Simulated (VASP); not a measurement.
A run of VASP 6.6.1:

INCAR

```
ALGO = Normal ; EDIFF = 1E-7
ENCUT = 750 ; GGA = CA
IBRION = 0 ; ISMEAR = 0
ISYM = 0 ; KPAR = 2
LASPH = T ; LCHARG = F
LREAL = F ; LWAVE = F
NELMIN = 4 ; NSW = 9
POTIM = 1 ; PREC = Accurate
SIGMA = 0.03 ; SMASS = -2
```

File KPOINTS:

```
Automatic mesh
0
Gamma
  5 5 5
  0 0 0
```

File POSCAR:

```
LiF
1.0
    2.5595330000      0.0000000000      0.0000000000
    0.0000000000      2.5595330000      0.0000000000
    0.0000000000      0.0000000000      2.5595330000
F Li
1 1
Direct
    0.4916373198      0.5000000000      0.5000000000
    0.0228930215      0.0000000000      0.0000000000

    0.0053511390   0.0000000000   0.0000000000
   -0.0146488610   0.0000000000   0.0000000000
```

Potentials or basis: VASP PAW LDA potentials, release 64 (F, Li_sv).

Run with:

```console
$ cat potpaw_LDA.64/F/POTCAR potpaw_LDA.64/Li_sv/POTCAR > POTCAR
$ mpirun -np 2 vasp_std > vasp.out
```

Hardware: 2 MPI ranks on Intel(R) Xeon(R) Platinum 8259CL CPU @ 2.50GHz (Skylake/Cascade Lake), on a shared host.

**Question.** How long does it take, and how much memory?

**Answer.** It took 13 s on 2 MPI ranks on Intel(R) Xeon(R) Platinum 8259CL CPU @ 2.50GHz (Skylake/Cascade Lake) (shared host), peak memory 0.14 GiB a rank. Counts: scf iterations 46, k points 63, ion steps 9.
